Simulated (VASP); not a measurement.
# La3SnC (Pm-3m) in VASP: notebook

La3SnC is run at these levels: PBEsol; tasks: single point.

Everything below comes from runs of VASP 6.6.1. Logs are shortened: lines on timing, memory, paths and dates and some standing lists are left out, and cuts for length are marked.

## (1) The cell of the first run

Symmetry: Pm-3m, No. 221, cubic system. The conventional cell has a = 5.040 Å, b = 5.040 Å, c = 5.040 Å, α = 90.00°, β = 90.00°, γ = 90.00°. Within 3.3 Å of La (site symmetry 4/mmm) lie 2 C at 2.52 Å. Sn (site symmetry m-3m) has 12 La at 3.56 Å and 8 C at 4.36 Å within 4.7 Å. Within 3.3 Å of C (site symmetry m-3m) lie 6 La at 2.52 Å.

## (2) Single point, PBEsol

The input, INCAR:

```
PREC     = Accurate       # precision mode
ENCUT    = 520            # plane-wave cutoff, eV
EDIFF    = 1E-6           # SCF threshold, eV
ISMEAR   = -1             # smearing method
SIGMA    = 0.1            # smearing width, eV
LREAL    = False          # projectors in reciprocal space
LASPH    = True           # aspherical terms in the spheres
NELM     = 80             # most SCF steps
ALGO     = Normal         # electronic algorithm
ISIF     = 2              # what is computed and relaxed
LWAVE    = False          # write WAVECAR
LCHARG   = True           # write CHGCAR
GGA      = PS             # functional
LELF     = True           # ELF
LVHAR    = True         
NBANDS   = 34             # bands
```

The input, KPOINTS:

```
regular mesh
0
Gamma
  5 5 5
```

The input, POSCAR:

```
La3SnC
1.0
    5.0401442345      0.0000000000      0.0000000000
    0.0000000000      5.0401442345      0.0000000000
    0.0000000000      0.0000000000      5.0401442345
La Sn C
3 1 1
Direct
    0.5000000000      0.0000000000      0.0000000000
    0.0000000000      0.5000000000      0.0000000000
    0.0000000000      0.0000000000      0.5000000000
    0.5000000000      0.5000000000      0.5000000000
    0.0000000000      0.0000000000      0.0000000000
```

Potentials or basis: VASP PAW PBE potentials, release 64 (La, Sn_d, C).

The run is started by

```console
$ cat potpaw_PBE.64/La/POTCAR potpaw_PBE.64/Sn_d/POTCAR potpaw_PBE.64/C/POTCAR > POTCAR
$ mpirun -np 1 vasp_std > vasp.out
```

OUTCAR:

```text
PREC = Accurate
   ENCUT = 520
   EDIFF = 1E-6
   ISMEAR = -1
   LREAL = False
   LASPH = True
   NELM = 80
   ISIF = 2
   GGA = PS

 ion  position               nearest neighbor table
   1  0.500  0.000  0.000-   5 2.52   5 2.52   4 3.56   2 3.56   3 3.56   4 3.56   2 3.56   4 3.56
                             4 3.56   2 3.56   3 3.56   3 3.56   3 3.56   2 3.56
   2  0.000  0.500  0.000-   5 2.52   5 2.52   4 3.56   1 3.56   3 3.56   4 3.56   1 3.56   3 3.56
                             3 3.56   3 3.56   1 3.56   4 3.56   4 3.56   1 3.56
   3  0.000  0.000  0.500-   5 2.52   5 2.52   4 3.56   1 3.56   1 3.56   2 3.56   2 3.56   2 3.56
                             4 3.56   2 3.56   1 3.56   4 3.56   1 3.56   4 3.56
   4  0.500  0.500  0.500-   1 3.56   2 3.56   3 3.56   1 3.56   2 3.56   1 3.56   3 3.56   1 3.56
                             2 3.56   3 3.56   2 3.56   3 3.56
   5  0.000  0.000  0.000-   1 2.52   2 2.52   3 2.52   3 2.52   2 2.52   1 2.52

  LATTYP: Found a simple cubic cell.
 ALAT       =     5.0401442345

  Lattice vectors:

 A1 = (   5.0401442345,   0.0000000000,   0.0000000000)
 A2 = (   0.0000000000,   5.0401442345,   0.0000000000)
 A3 = (   0.0000000000,   0.0000000000,   5.0401442345)

Analysis of symmetry for initial positions (statically):
=====================================================================
 Subroutine PRICEL returns:
 Original cell was already a primitive cell.

 Routine SETGRP: Setting up the symmetry group for a
 simple cubic supercell.

 Subroutine GETGRP returns: Found 48 space group operations
 (whereof 48 operations were pure point group operations)
 out of a pool of 48 trial point group operations.

The static configuration has the point symmetry O_h .

Analysis of symmetry for dynamics (positions and initial velocities):
=====================================================================
 Subroutine PRICEL returns:
 Original cell was already a primitive cell.

 Routine SETGRP: Setting up the symmetry group for a
 simple cubic supercell.

 Subroutine GETGRP returns: Found 48 space group operations
 (whereof 48 operations were pure point group operations)
 out of a pool of 48 trial point group operations.

The dynamic configuration has the point symmetry O_h .

 Subroutine INISYM returns: Found 48 space group operations
 (whereof 48 operations are pure point group operations),
 and found     1 'primitive' translations

----------------------------------------------------------------------------------------

[... 84 lines left out ...]
   LREAL  =      F    real-space projection
   EDIFFG = 0.1E-04   stopping-criterion for IOM
   NSW    =      0    number of steps for IOM
   IBRION =     -1    ionic relax: 0-MD 1-quasi-New 2-CG
   NFREE  =      0    steps in history (QN), initial steepest desc. (CG)
   ISIF   =      2    stress and relaxation
   ISYM   =      2    0-nonsym 1-usesym 2-fastsym
   POTIM  = 0.5000    time-step for ionic-motion
   TEBEG  =    0.0;   TEEND  =   0.0 temperature during run
   PSTRESS=    0.0 pullay stress
   NELECT =      51.0000    total number of electrons
   NUPDOWN=      -1.0000    fix difference up-down
   EMIN   =  10.00;   EMAX   =-10.00  energy-range for DOS
   EFERMI =   0.00;   METHOD = LEGACY
   ISMEAR =    -1;   SIGMA  =   0.10  broadening in eV -4-tet -1-fermi 0-gaus
   EFERMI_NEDOS =   21; number of points for ismear=-14 and -15
   IALGO  =     38    algorithm
   IMIX   =      4    mixing-type and parameters
     AMIX     =   0.40;   BMIX     =  1.00
     AMIX_MAG =   1.60;   BMIX_MAG =  1.00
  volume/ion in A,a.u.               =      25.61       172.80
  Fermi-wavevector in a.u.,A,eV,Ry     =   1.204542  2.276254 19.740982  1.450921
  Thomas-Fermi vector in A             =   2.340264
   LORBIT       =      0    0 simple, 1 ext, 2 COOP (PROOUT), +10 PAW based schemes
   GGA     = PS    functional components
   LHFCALC =     F    Hartree Fock is set to
   AEXX    =    0.0000 exact exchange contribution
   IVDW    =     0    specifies the selected vdW correction
   LEPSILON=     F    determine dielectric tensor
   LRPA    =     F    only Hartree local field effects (RPA)
 non-spin polarized calculation
  energy-cutoff  :      520.00
  volume of cell :      128.04
 maximum number of plane-waves:      3482
 NGX is ok and might be reduce to    40
   NGX = 19   NGY = 19   NGZ = 19

 number of electron      51.0000008 magnetization

 Free energy of the ion-electron system (eV)
  ---------------------------------------------------
  ext. energy  EPLUGINS =         0.00000000
  ---------------------------------------------------
  free energy    TOTEN  =       -32.33163543 eV

  energy without entropy =      -32.24443710  energy(sigma->0) =      -32.28803627

 E-fermi :   8.8320     XC(G=0): -10.4694

 val. band max:        8.8247204849   @ k =   0.0000   0.0000   0.0000
 cond. band min:       8.9284062778   @ k =   0.0000   0.0000   0.0000
 fundamental gap:      0.1036857930
 Fermi energy:         8.8320068813

 k-point     1 :       0.0000    0.0000    0.0000
  band No.  band energies     occupation
      1     -23.5787      2.00000
      2     -23.2006      2.00000
      3     -23.2006      2.00000
      4     -11.7248      2.00000
      5     -11.7248      2.00000
      6     -11.7248      2.00000
[... 359 lines left out ...]
     33      11.1173      0.00000
     34      11.2264      0.00000

------------------------ aborting loop because EDIFF is reached ----------------------------------------

  FORCE on cell =-STRESS in cart. coord.  units (eV):
  Direction    XX          YY          ZZ          XY          YZ          ZX
  --------------------------------------------------------------------------------------
  -------------------------------------------------------------------------------------
  Total        3.6145914      3.6145914      3.6145914      0.0000000      0.0000000      0.0000000
  in kB       45.2314907     45.2314907     45.2314907      0.0000000      0.0000000      0.0000000
  external PRESSURE =      45.2314907 kB  Pullay stress =       0.0000000 kB

 VOLUME and BASIS-vectors are now :
 -----------------------------------------------------------------------------
  energy-cutoff  :      520.00
  volume of cell :      128.04
      direct lattice vectors                 reciprocal lattice vectors
     5.040144234  0.000000000  0.000000000     0.198407020  0.000000000  0.000000000
     0.000000000  5.040144234  0.000000000     0.000000000  0.198407020  0.000000000
     0.000000000  0.000000000  5.040144234     0.000000000  0.000000000  0.198407020

 POSITION                                       TOTAL-FORCE (eV/Angst)
 -----------------------------------------------------------------------------------
      2.52007      0.00000      0.00000         0.000000      0.000000      0.000000
      0.00000      2.52007      0.00000         0.000000      0.000000      0.000000
      0.00000      0.00000      2.52007         0.000000      0.000000      0.000000
      2.52007      2.52007      2.52007         0.000000      0.000000      0.000000
      0.00000      0.00000      0.00000         0.000000      0.000000      0.000000
 -----------------------------------------------------------------------------------
    total drift:                               -0.000000      0.000000     -0.000000

  FREE ENERGIE OF THE ION-ELECTRON SYSTEM (eV)
  ---------------------------------------------------
  free  energy   TOTEN  =       -32.3316354335 eV

  energy  without entropy=      -32.2444371032  energy(sigma->0) =      -32.28803627
```

OSZICAR:

```text
N       E                     dE             d eps       ncg     rms          rms(c)
DAV:   1     0.623673557341E+03    0.62367E+03   -0.18895E+04   680   0.224E+03
DAV:   2     0.100287674189E+03   -0.52339E+03   -0.50743E+03  1048   0.474E+02
DAV:   3    -0.210894622521E+02   -0.12138E+03   -0.11830E+03  1088   0.253E+02
DAV:   4    -0.355032629389E+02   -0.14414E+02   -0.13204E+02  1300   0.846E+01
DAV:   5    -0.374466479502E+02   -0.19434E+01   -0.19122E+01  1336   0.316E+01    0.113E+01
DAV:   6    -0.325906120677E+02    0.48560E+01   -0.42365E+01  1246   0.278E+01    0.596E+00
DAV:   7    -0.323929203794E+02    0.19769E+00   -0.56699E+00  1280   0.164E+01    0.254E+00
DAV:   8    -0.323306872912E+02    0.62233E-01   -0.51992E-01  1264   0.492E+00    0.806E-01
DAV:   9    -0.323318335842E+02   -0.11463E-02   -0.51684E-02  1320   0.166E+00    0.333E-01
DAV:  10    -0.323315049101E+02    0.32867E-03   -0.99100E-03  1344   0.686E-01    0.113E-01
DAV:  11    -0.323315969807E+02   -0.92071E-04   -0.14964E-03  1344   0.284E-01    0.585E-02
DAV:  12    -0.323316240949E+02   -0.27114E-04   -0.55687E-04  1352   0.144E-01    0.220E-02
DAV:  13    -0.323316252680E+02   -0.11731E-05   -0.11656E-04  1352   0.727E-02    0.125E-02
DAV:  14    -0.323316322682E+02   -0.70002E-05   -0.43290E-05  1248   0.373E-02    0.101E-02
DAV:  15    -0.323316358301E+02   -0.35619E-05   -0.39797E-05  1184   0.357E-02    0.316E-03
DAV:  16    -0.323316354335E+02    0.39658E-06   -0.46613E-06   992   0.229E-02
   1 F= -.32331635E+02 E0= -.32288036E+02  d E =-.871983E-01
```

It took 2.9 min on 1 thread of Intel Xeon 8259CL, shared host; peak memory 0.27 GiB.

Results:

```
Free energy            : -32.3316 eV
Pressure               : 4.5 GPa
Band gap on the k mesh : zero (an odd number of electrons rules out a gap without spin polarisation)
```

Caveat: the cell stands under pressure; the PAW data sets were made with another functional, which shifts forces and pressure a little; spin-orbit coupling is left out, which moves the levels of the heavy elements.

## (3) Single point, PBEsol

This run uses another cell than the first one, of 26.32 Å³/atom.

The input, INCAR:

```
  PREC = Accurate
  ENCUT = 520
  EDIFF = 1E-7
  ISMEAR = -1
  SIGMA = 0.1
  LREAL = False
  LASPH = True
  NELM = 100
  ALGO = Normal
  ISIF = 2
  LWAVE = False
  LCHARG = False
  GGA = PS
  NBANDS = 34
```

The input, KPOINTS:

```
Automatic mesh
0
Gamma
  5 5 5
```

POSCAR, as its differences from that of step 2:

```diff
@@ -2,5 +2,5 @@
 1.0
-    5.0401442345      0.0000000000      0.0000000000
-    0.0000000000      5.0401442345      0.0000000000
-    0.0000000000      0.0000000000      5.0401442345
+    5.0863866729      0.0000000000      0.0000000000
+    0.0000000000      5.0863866729      0.0000000000
+    0.0000000000      0.0000000000      5.0863866729
 La Sn C
```

Potentials or basis: VASP PAW PBE potentials, release 64 (La, Sn_d, C).

The run is started by

```console
$ cat potpaw_PBE.64/La/POTCAR potpaw_PBE.64/Sn_d/POTCAR potpaw_PBE.64/C/POTCAR > POTCAR
$ mpirun -np 1 vasp_std > vasp.out
```

It took 3.6 min on 1 thread of Intel Xeon 8259CL, shared host; peak memory 0.27 GiB.

The run converged. Its results:

| Item | Value |
| --- | --- |
| Free energy | -32.4084 eV |
| Pressure | 2.4 GPa |
| Band gap on the k mesh | zero (an odd number of electrons rules out a gap without spin polarisation) |

Levels at points of the mesh, in eV from the Fermi level:
| k point | band 21 | band 22 | band 23 | band 24 | band 25 | band 26 | band 27 | band 28 | band 29 | band 30 |
| --- | --- | --- | --- | --- | --- | --- | --- | --- | --- | --- |
| (0.00, 0.00, 0.00) | -1.06 | -0.86 | -0.86 | -0.86 | -0.01 | -0.01 | -0.01 | 0.05 | 0.05 | 0.05 |

Caveat: the PAW data sets were made with another functional, which shifts forces and pressure a little; spin-orbit coupling is left out, which moves the levels of the heavy elements.
